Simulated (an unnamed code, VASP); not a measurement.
## Na2MgSi3O8 (glassy Na2MgSi3O8): VASP beside the unnamed code

One calculation is typed for both programs; each brings its own data sets. How far apart do they land? Of the first pair: The structure shown is the start of the unnamed-code relaxation below; VASP solves that cell, so the two are compared at the walk's first step.

Main program and level: unnamed code; plane waves, with VASP 6.6.1 beside it; PBE.

## Step 1: Starting point

The cell holds 112 atoms: 8 Mg, 16 Na, 64 O and 24 Si. Cell: a = 11.203 Å, b = 11.203 Å, c = 11.203 Å, α = 90.0°, β = 90.0°, γ = 90.0°. As first built, before any earlier steps moved the atoms or strained the cell (in the runner's words): 112 atoms (8 Mg, 16 Na, 64 O, 24 Si) placed at random at 2.58 g/cm^3, melted at 4500 K for 20 ps at fixed volume with the Morse and Coulomb pair potential with partial charges (Pedone, Malavasi, Menziani, Cormack and Segre, J. Phys. Chem. B 110, 11780 (2006)). Quenched from 4500 K to 300 K at 10 K/ps and fixed volume, held 20 ps at zero pressure.

## Step 2: unnamed code: relaxation, PBE

The unnamed code runs on its default PAW (the set named soft_2) files.

The two programs are compared at the cell with which this relaxation starts, whose forces are those of its first step.

File input.yaml:

```yaml
crystal:
  lattice:
    - [11.20281, 0.0, 0.0]
    - [0.0, 11.20281, 0.0]
    - [0.0, 0.0, 11.20281]
  atoms:
    - { symbol: Mg, position: [0.49289, 0.63857, 0.17389] }
    - { symbol: Mg, position: [0.56546, 0.0252, 0.3852] }
    - { symbol: Mg, position: [0.40186, 0.02516, 0.60196] }
    - { symbol: Mg, position: [0.23163, 0.79832, 0.77523] }
    - { symbol: Mg, position: [0.69733, 0.79846, 0.31259] }
    - { symbol: Mg, position: [0.48293, 0.62347, 0.6753] }
    - { symbol: Mg, position: [0.91562, 0.46092, 0.58757] }
    - { symbol: Mg, position: [0.09101, 0.37908, 0.97946] }
    - { symbol: Na, position: [0.92082, 0.19016, 0.73754] }
    - { symbol: Na, position: [0.26829, 0.58976, 0.56449] }
    - { symbol: Na, position: [0.47992, 0.93975, 0.17926] }
    - { symbol: Na, position: [0.6887, 0.59475, 0.5788] }
    - { symbol: Na, position: [0.99343, 0.6954, 0.89055] }
    - { symbol: Na, position: [0.1139, 0.01238, 0.52916] }
    - { symbol: Na, position: [0.84906, 0.25045, 0.03801] }
    - { symbol: Na, position: [0.15171, 0.58194, 0.82788] }
    - { symbol: Na, position: [0.65456, 0.09328, 0.71451] }
    - { symbol: Na, position: [0.60539, 0.85156, 0.58737] }
    - { symbol: Na, position: [0.0421, 0.30061, 0.25006] }
    - { symbol: Na, position: [0.69093, 0.98524, 0.04504] }
    - { symbol: Na, position: [0.89242, 0.24727, 0.44353] }
    - { symbol: Na, position: [0.4487, 0.55839, 0.91768] }
    - { symbol: Na, position: [0.28674, 0.01007, 0.31512] }
    - { symbol: Na, position: [0.31344, 0.47451, 0.10346] }
    - { symbol: O, position: [0.52339, 0.05961, 0.93826] }
    - { symbol: O, position: [0.18509, 0.05192, 0.95829] }
    - { symbol: O, position: [0.11528, 0.67438, 0.25728] }
    - { symbol: O, position: [0.26097, 0.4076, 0.4279] }
    - { symbol: O, position: [0.07644, 0.69258, 0.4782] }
    - { symbol: O, position: [0.27648, 0.31972, 0.64479] }
[... 76 atom lines left out ...]
    - { symbol: Si, position: [0.79912, 0.53075, 0.34821] }
    - { symbol: Si, position: [0.88246, 0.95691, 0.86185] }
    - { symbol: Si, position: [0.99901, 0.96141, 0.28228] }
    - { symbol: Si, position: [0.83082, 0.51101, 0.91245] }
    - { symbol: Si, position: [0.64382, 0.37051, 0.7577] }
    - { symbol: Si, position: [0.7131, 0.19067, 0.25795] }
kpoints:
  mp_grid: { grid: [1, 1, 1] }
hamiltonian:
  xc: pbe
scf:
  occupations: { method: fermi_dirac, width: 0.05 }
output:
  forces: true
relax:
  f_tol: 0.05
  max_steps: 150
  cell: {}
```

The run is started by

```console
> dft run input.yaml --threads 4 --pin off --max-ram 8192MiB --backend cpu --events-out ev --progress --plain --runs-dir out
```

Numbers of over 12 decimals in the logs are rounded to 6 here.

Output:

```text
Engine: dft, x86_64-unknown-linux-gnu
Pseudopotentials: kind: paw
Pseudopotential: Mg, paw, valence charge 10, recommended cutoff 420 eV (normal), Mg.paw
Pseudopotential: Na, paw, valence charge 9, recommended cutoff 420 eV (normal), Na.paw
Pseudopotential: O, paw, valence charge 6, recommended cutoff 420 eV (normal), O.paw
Pseudopotential: Si, paw, valence charge 4, recommended cutoff 420 eV (normal), Si.paw
Functional definition: PBE
  parameter kappa = 0.804
  parameter beta = 0.066725
  exchange = pbe_x(kappa = kappa, mu = beta*pi^2/3)
  correlation = pbe_c(beta = beta)
Crystal: 112 atoms, lattice volume = 1405.986 Å³
Basis set: ecut = 420 eV, 27609 PW (Γ), exchange–correlation on 150×150×150 points (8 copies of the dense FFT grid, shifted against one another)
Bands: 464, of which v1, the nominal top of the filled ones, is band 352 counted from 1 (351 counted from 0)
Symmetry: 1 space group operations
Space group: P1 (ITA 1), of the structure as read, at distance tolerance 1.1e-4 Å
k-points: 1
Non-local potential: Mg, projectors of the file, l = 0: 3, l = 1: 2, l = 2: 1
Non-local potential: Na, projectors of the file, l = 0: 3, l = 1: 2, l = 2: 1
Non-local potential: O, projectors of the file, l = 0: 2, l = 1: 2, l = 2: 1
Non-local potential: Si, projectors of the file, l = 0: 2, l = 1: 2, l = 2: 2
PAW form: soft (Blöchl's): semilocal exchange-correlation on the pseudo side does not see the compensation charge
PAW one-centre angular grid: Mg, 110 points (default); XC on 64 Gauss nodes
PAW one-centre angular grid: Na, 110 points (default); XC on 64 Gauss nodes
PAW one-centre angular grid: O, 110 points (default); XC on 64 Gauss nodes
PAW one-centre angular grid: Si, 110 points (default); XC on 64 Gauss nodes
Initial density: superposition of atomic densities (neutral atoms: chi_scale 0, normalization atom), corrected by the library's trained network
Initial wavefunctions: pseudopotential atomic-orbital guess
Functional: x = pbe(κ = 0.804, μ = 0.219515), c = pbe(β = 0.066725)
SCF iter   1: F=—  HF=-90860.173391 eV  |F-HF|=—  |Δ(HF+E_count)|=         —  Δρ=2.42e-3  dr2=1.65e-1  ethr=1.77e-3  ⟨swp⟩=6.0  Hψ=1941  notcnv=0  defer=35
preconditioner: auto → Resta (q_TF=auto, 2.431 Å⁻¹)  ε∞=2.8  [insulator: Δε(μ)=2.507 eV  Ē_g=17.956 eV  σ=0.050 eV  W_gap=1.00  n_scr=340 (ndim 8)  ℏωp=24.4 eV  f_vac=0.105  D(μ)=0.00/eV (n_scr^D=0)  ε∞_Penn≈2.8]
SCF iter   2: F=—  HF=-90860.138460 eV  |F-HF|=—  |Δ(HF+E_count)|=   3.49e-2  Δρ=1.40e-3  dr2=4.05e-2  ethr=2.35e-5  ⟨swp⟩=2.0  Hψ=839  notcnv=0  defer=96
SCF iter   3: F=—  HF=-90860.133703 eV  |F-HF|=—  |Δ(HF+E_count)|=   4.76e-3  Δρ=6.14e-4  dr2=1.17e-2  ethr=5.75e-6  ⟨swp⟩=2.0  Hψ=665  notcnv=0  defer=96
SCF iter   4: F=—  HF=-90860.131920 eV  |F-HF|=—  |Δ(HF+E_count)|=   1.78e-3  Δρ=2.49e-4  dr2=9.87e-4  ethr=1.67e-6  ⟨swp⟩=2.0  Hψ=558  notcnv=0  defer=96
SCF iter   5: F=—  HF=-90860.131962 eV  |F-HF|=—  |Δ(HF+E_count)|=   4.24e-5  Δρ=1.65e-4  dr2=3.39e-4  ethr=1.40e-7  ⟨swp⟩=3.0  Hψ=662  notcnv=0  defer=96
SCF iter   6: F=—  HF=-90860.131974 eV  |F-HF|=—  |Δ(HF+E_count)|=   1.18e-5  Δρ=4.60e-5  dr2=2.99e-5  ethr=4.82e-8  ⟨swp⟩=2.0  Hψ=564  notcnv=0  defer=96
SCF iter   7: F=—  HF=-90860.130402 eV  |F-HF|=—  |Δ(HF+E_count)|=   1.57e-3  Δρ=2.18e-5  dr2=6.46e-6  ethr=4.25e-9  ⟨swp⟩=2.0  Hψ=812  notcnv=0  defer=105
SCF iter   8: F=—  HF=-90860.130405 eV  |F-HF|=—  |Δ(HF+E_count)|=   2.36e-6  Δρ=1.01e-5  dr2=1.32e-6  ethr=9.18e-10  ⟨swp⟩=2.0  Hψ=661  notcnv=0  defer=105
SCF iter   9: F=—  HF=-90860.130405 eV  |F-HF|=—  |Δ(HF+E_count)|=   5.54e-7  Δρ=3.09e-6  dr2=1.32e-7  ethr=1.87e-10  ⟨swp⟩=2.0  Hψ=661  notcnv=0  defer=105
SCF iter  10: F=-90860.130405 eV  HF=-90860.130405 eV  |F-HF|=2.62e-10  |Δ(HF+E_count)|=   7.62e-8  Δρ=1.53e-6  dr2=3.09e-8  ethr=1.42e-11  ⟨swp⟩=4.0  Hψ=1447  notcnv=0
SCF 1 converged in 10 iterations: F = -90860.130405 eV  dr2 = 3.09e-8
  greatest PAW one-centre occupation: 1.000 electrons in one spin orbital (limit 2), on the Mg atom at site 6 (counted from 0), in its partial waves of l = 1
relax step   1: F+E_penalty+E_count = -90860.13040515 eV  Δ(F+E_penalty+E_count) = +0.000e0 eV  max|allowed force component| = 6.319e0 eV/Å  Δτ_max = 0.0000 Å  P = +4.295 GPa  Ω = 1405.986 Å³  (10 SCF iters, dr2 threshold 1.00e-7 eV, accepted)
Crystal: 112 atoms, lattice volume = 1411.710 Å³
Basis set: ecut = 420 eV, 27601 PW (Γ), exchange–correlation on 150×150×150 points (8 copies of the dense FFT grid, shifted against one another)
Initial density: handed on by an earlier stage of this run
Initial wavefunctions: those handed on with the density
iter 1 solved again at ethr=2.54e-4 eV; its pass at ethr=3.10e-3 eV (dr2=1.79e0 eV) is discarded
SCF iter   1: F=—  HF=-90866.505990 eV  |F-HF|=—  |Δ(HF+E_count)|=         —  Δρ=1.48e-2  dr2=1.79e0  ethr=2.54e-4  ⟨swp⟩=8.0  Hψ=2157  notcnv=0
[...]
- { symbol: Mg, position: [0.497946, 0.651045, 0.674898] }
    - { symbol: Mg, position: [0.986682, 0.473361, 0.500413] }
    - { symbol: Mg, position: [0.051801, 0.404244, 0.985997] }
    - { symbol: Na, position: [0.904140, 0.189648, 0.745425] }
    - { symbol: Na, position: [0.310918, 0.595387, 0.530862] }
    - { symbol: Na, position: [0.467018, 0.925074, 0.134329] }
    - { symbol: Na, position: [0.761233, 0.642152, 0.558104] }
    - { symbol: Na, position: [1.016416, 0.697289, 0.909814] }
    - { symbol: Na, position: [0.112357, 0.00277383, 0.571474] }
    - { symbol: Na, position: [0.832351, 0.208637, 0.037315] }
    - { symbol: Na, position: [0.226515, 0.552079, 0.791026] }
    - { symbol: Na, position: [0.667691, 0.092247, 0.725616] }
    - { symbol: Na, position: [0.603267, 0.881783, 0.576650] }
    - { symbol: Na, position: [-0.025436, 0.317942, 0.238103] }
    - { symbol: Na, position: [0.675392, 1.000333, 0.053343] }
    - { symbol: Na, position: [0.871222, 0.223813, 0.466399] }
    - { symbol: Na, position: [0.518536, 0.563080, 0.952552] }
    - { symbol: Na, position: [0.264609, -0.011385, 0.268949] }
    - { symbol: Na, position: [0.272397, 0.525007, 0.133937] }
    - { symbol: O, position: [0.497992, 0.051876, 0.933947] }
    - { symbol: O, position: [0.133054, 0.041248, 0.981781] }
    - { symbol: O, position: [0.133773, 0.677817, 0.260220] }
    - { symbol: O, position: [0.279729, 0.379409, 0.449040] }
    - { symbol: O, position: [0.125325, 0.696419, 0.493520] }
    - { symbol: O, position: [0.227737, 0.347669, 0.667697] }
    - { symbol: O, position: [0.948050, 0.030016, 0.420043] }
    - { symbol: O, position: [0.341076, 0.204337, 0.823282] }
    - { symbol: O, position: [0.071259, 0.317156, 0.503454] }
    - { symbol: O, position: [0.686217, 0.229596, 0.405312] }
    - { symbol: O, position: [0.817090, 0.834964, 0.815953] }
    - { symbol: O, position: [0.343183, 0.677270, 0.706818] }
    - { symbol: O, position: [0.305367, 0.769830, 0.381454] }
    - { symbol: O, position: [0.119683, 0.898637, 0.359929] }
    - { symbol: O, position: [0.529036, 0.490533, 0.754637] }
    - { symbol: O, position: [0.606288, 0.845104, 0.895335] }
    - { symbol: O, position: [0.744233, 0.823837, 0.145198] }
    - { symbol: O, position: [0.832819, 0.433510, 0.456579] }
    - { symbol: O, position: [0.787423, 0.067002, 0.896688] }
    - { symbol: O, position: [0.843602, 0.170680, 0.242608] }
    - { symbol: O, position: [0.289822, 0.874839, 0.118325] }
    - { symbol: O, position: [0.918525, 0.888774, 1.006146] }
    - { symbol: O, position: [0.828265, 0.059133, 0.608633] }
    - { symbol: O, position: [0.649169, 0.726281, 0.701486] }
[...]
- { symbol: O, position: [0.204526, 0.966068, 0.757903] }
    - { symbol: O, position: [0.511578, 0.144882, 0.513708] }
    - { symbol: O, position: [0.649569, 0.277684, 0.175570] }
    - { symbol: O, position: [0.230836, 0.197273, 0.118317] }
    - { symbol: O, position: [0.495795, 0.705737, 0.509809] }
    - { symbol: O, position: [0.430249, 0.254220, 0.031244] }
    - { symbol: O, position: [0.932619, 0.886073, 0.238379] }
    - { symbol: O, position: [0.487603, 0.971821, 0.719012] }
    - { symbol: Si, position: [0.580642, 0.266413, 0.492715] }
    - { symbol: Si, position: [0.362304, 0.217820, 0.153876] }
    - { symbol: Si, position: [0.487903, 0.925561, 0.854192] }
    - { symbol: Si, position: [0.030846, 0.600103, 0.206329] }
    - { symbol: Si, position: [0.383071, 0.408030, 0.356380] }
    - { symbol: Si, position: [0.439382, 0.797182, 0.413980] }
    - { symbol: Si, position: [0.877682, 0.819876, 0.127543] }
    - { symbol: Si, position: [0.204342, 0.288890, 0.535568] }
    - { symbol: Si, position: [0.218353, 0.281798, 0.798373] }
    - { symbol: Si, position: [0.117578, 0.039564, 0.839048] }
    - { symbol: Si, position: [0.169925, 0.757833, 0.370967] }
    - { symbol: Si, position: [0.310718, 0.777055, 0.020526] }
    - { symbol: Si, position: [0.701588, 0.755818, 0.825502] }
    - { symbol: Si, position: [0.111256, 0.138248, 0.085724] }
    - { symbol: Si, position: [1.028587, 0.720263, 0.605123] }
    - { symbol: Si, position: [0.455360, 0.195450, 0.904261] }
    - { symbol: Si, position: [0.683681, 0.418063, 0.142748] }
    - { symbol: Si, position: [0.863565, 0.953130, 0.519330] }
    - { symbol: Si, position: [0.818665, 0.522281, 0.342021] }
    - { symbol: Si, position: [0.872562, 0.951294, 0.881195] }
    - { symbol: Si, position: [1.009582, 0.979003, 0.301947] }
    - { symbol: Si, position: [0.790442, 0.484790, 0.896487] }
    - { symbol: Si, position: [0.609903, 0.373075, 0.748346] }
    - { symbol: Si, position: [0.711525, 0.175989, 0.270185] }
```

It took 10 min on 4 threads of Intel Xeon Platinum 8375C at 2.90GHz (Ice Lake), shared host; peak memory 2.2 GiB.

The column dr2 measures how far the density is from self-consistency, as an energy; F and HF (Harris–Foulkes) agree once it is small.

## Step 3: VASP: single point, PBE, start cell, pair 1

The same cell, functional, mesh and smearing now go to VASP, with its own data sets.

Lines of VASP's logs that name or quote its potential files are left out.

File INCAR:

```
SYSTEM = Na2MgSi3O8
PREC = Accurate
ENCUT = 520
EDIFF = 1E-06
NELM = 120
ISMEAR = -1
SIGMA = 0.05
LREAL = Auto
ALGO = Normal
GGA = PE
NBANDS = 384
LORBIT = 11
LWAVE = .FALSE.
LCHARG = .FALSE.
ISIF = 2
LASPH = .TRUE.
GGA_COMPAT = .FALSE.
EFERMI = MIDGAP
NCORE = 4
```

File POSCAR:

```
Na2MgSi3O8
1.0
   11.2028100000      0.0000000000      0.0000000000
    0.0000000000     11.2028100000      0.0000000000
    0.0000000000      0.0000000000     11.2028100000
Mg Na O Si
8 16 64 24
Direct
    0.4928941935      0.6385719297      0.1738938713
    0.5654563453      0.0251990349      0.3851979994
    0.4018634610      0.0251633296      0.6019561164
    0.2316293858      0.7983175650      0.7752340707
    0.6973339725      0.7984603863      0.3125912160
    0.4829324071      0.6234685762      0.6753037854
    0.9156184921      0.4609200727      0.5875668694
    0.0910128798      0.3790834621      0.9794596177
    0.9208225436      0.1901576479      0.7375381712
    0.2682898309      0.5897627470      0.5644923015
    0.4799242333      0.9397463672      0.1792585967
    0.6887022095      0.5947525665      0.5788012115
    0.9934293271      0.6953969584      0.8905533522
    0.1138999947      0.0123808223      0.5291618799
    0.8490637617      0.2504460934      0.0380083211
    0.1517119366      0.5819432803      0.8278815761
    0.6545589901      0.0932801681      0.7145082350
    0.6053927541      0.8515631346      0.5873704901
    0.0420965811      0.3006120786      0.2500622612
    0.6909337925      0.9852438808      0.0450422706
    0.8924189556      0.2472683193      0.4435315782
    0.4486999244      0.5583866905      0.9176804748
    0.2867405588      0.0100689024      0.3151173679
    0.3134392175      0.4745059498      0.1034561864
    0.5233865432      0.0596100443      0.9382556698
    0.1850874914      0.0519155462      0.9582863585
    0.1152835762      0.6743843732      0.2572836637
    0.2609702387      0.4076030924      0.4279015711
    0.0764361799      0.6925762376      0.4782014512
    0.2764842035      0.3197233551      0.6447935830
[... 76 atom lines left out ...]
    0.7991209348      0.5307507670      0.3482072801
    0.8824571692      0.9569117034      0.8618462689
    0.9990082845      0.9614105747      0.2822773929
    0.8308183393      0.5110057209      0.9124496443
    0.6438206129      0.3705141835      0.7577027549
    0.7130978746      0.1906664489      0.2579531385
```

File KPOINTS:

```
Automatic mesh
0
Gamma
1 1 1
0 0 0
```

PAW data sets: Mg, Na_pv, O and Si (PBE family, release 64).

The run is started by

```console
> mpirun -np 16 vasp_gam
```

Output:

```text
[banner, memory and clock lines left out]
running   16 mpi-ranks, on    1 nodes
[...]
LDA part: xc-table for (Slater+PW92), standard interpolation
 POSCAR, INCAR and KPOINTS ok, starting setup
[...]
entering main loop
       N       E                     dE             d eps       ncg     rms          rms(c)
DAV:   1     0.849755569314E+04    0.84976E+04   -0.32040E+05   776   0.179E+03
DAV:   2     0.500748909701E+03   -0.79968E+04   -0.75475E+04   856   0.490E+02
DAV:   3    -0.781671001446E+03   -0.12824E+04   -0.12468E+04   840   0.211E+02
DAV:   4    -0.868764951854E+03   -0.87094E+02   -0.86070E+02   960   0.589E+01
[...]
DAV:  18    -0.751923116139E+03    0.19319E-05   -0.34459E-05   856   0.122E-02    0.144E-02
DAV:  19    -0.751923113966E+03    0.21732E-05   -0.12637E-05   864   0.985E-03    0.485E-03
DAV:  20    -0.751923114556E+03   -0.59057E-06   -0.63659E-06   824   0.557E-03
   1 F= -.75192311E+03 E0= -.75192311E+03  d E =-.231332E-08
```

OUTCAR, selected parts (step 3):

```text
  FREE ENERGIE OF THE ION-ELECTRON SYSTEM (eV)
  ---------------------------------------------------
  free  energy   TOTEN  =      -751.9231145564 eV

  energy  without entropy=     -751.9231145540  energy(sigma->0) =     -751.92311456
```

The run ends at a pressure of 4.36 GPa, with forces up to 7.2 eV/Å.

## Step 4: Side by side

Known differences besides the potentials themselves: the data sets hold 704 valence electrons in the unnamed code (on its default PAW (the set named soft_2) files) and 608 in VASP; the cutoff is 420 eV in the unnamed code and 520 eV in VASP (PREC = Accurate, projectors in real space). Total energies have different zeros and are not compared.

Forces on 10 of the 112 atoms, those with the largest forces and the largest differences (eV/Å; atoms numbered as in POSCAR):

| atom | unnamed code x, y, z | VASP x, y, z |
| --- | --- | --- |
| O39 | -1.266, 2.197, -0.522 | -1.349, 2.296, -0.552 |
| O51 | -2.000, 6.319, 1.804 | -2.023, 6.395, 1.809 |
| O59 | 0.800, -1.621, 0.840 | 0.864, -1.692, 0.908 |
| O65 | -1.502, 5.337, 4.502 | -1.535, 5.370, 4.555 |
| O68 | -0.055, -4.759, -2.016 | -0.053, -4.851, -2.054 |
| O85 | 1.223, -1.346, 2.038 | 1.261, -1.405, 2.129 |
| Si97 | 0.905, -4.563, -2.866 | 0.923, -4.569, -2.852 |
| Si100 | 2.191, -0.947, 4.904 | 2.247, -0.951, 4.858 |
| Si107 | 1.772, -4.925, -1.404 | 1.781, -4.935, -1.411 |
| Si112 | 2.987, 4.296, 0.114 | 2.945, 4.339, 0.143 |

The forces differ by 33 meV/Å r.m.s., which is 2.4 % of the r.m.s. force of 1.359 eV/Å (both taken over all components).

(Part 1 of 2 ends here.)

[Lines on the potential files, build, host, timing and source positions are cut from VASP's logs without a mark.]

[Logs are printed without paths, hosts, clocks, repeated set-up lines and the standing remarks that a program may print on its own settings, such as how far it seeks lower states.]

[Hosts, paths, dates, database ids (printed as entryN), source tags and the programs' standing remarks are cut or masked in the printed files.]

[VASP runs that did not converge can be left out without a line of their own.]
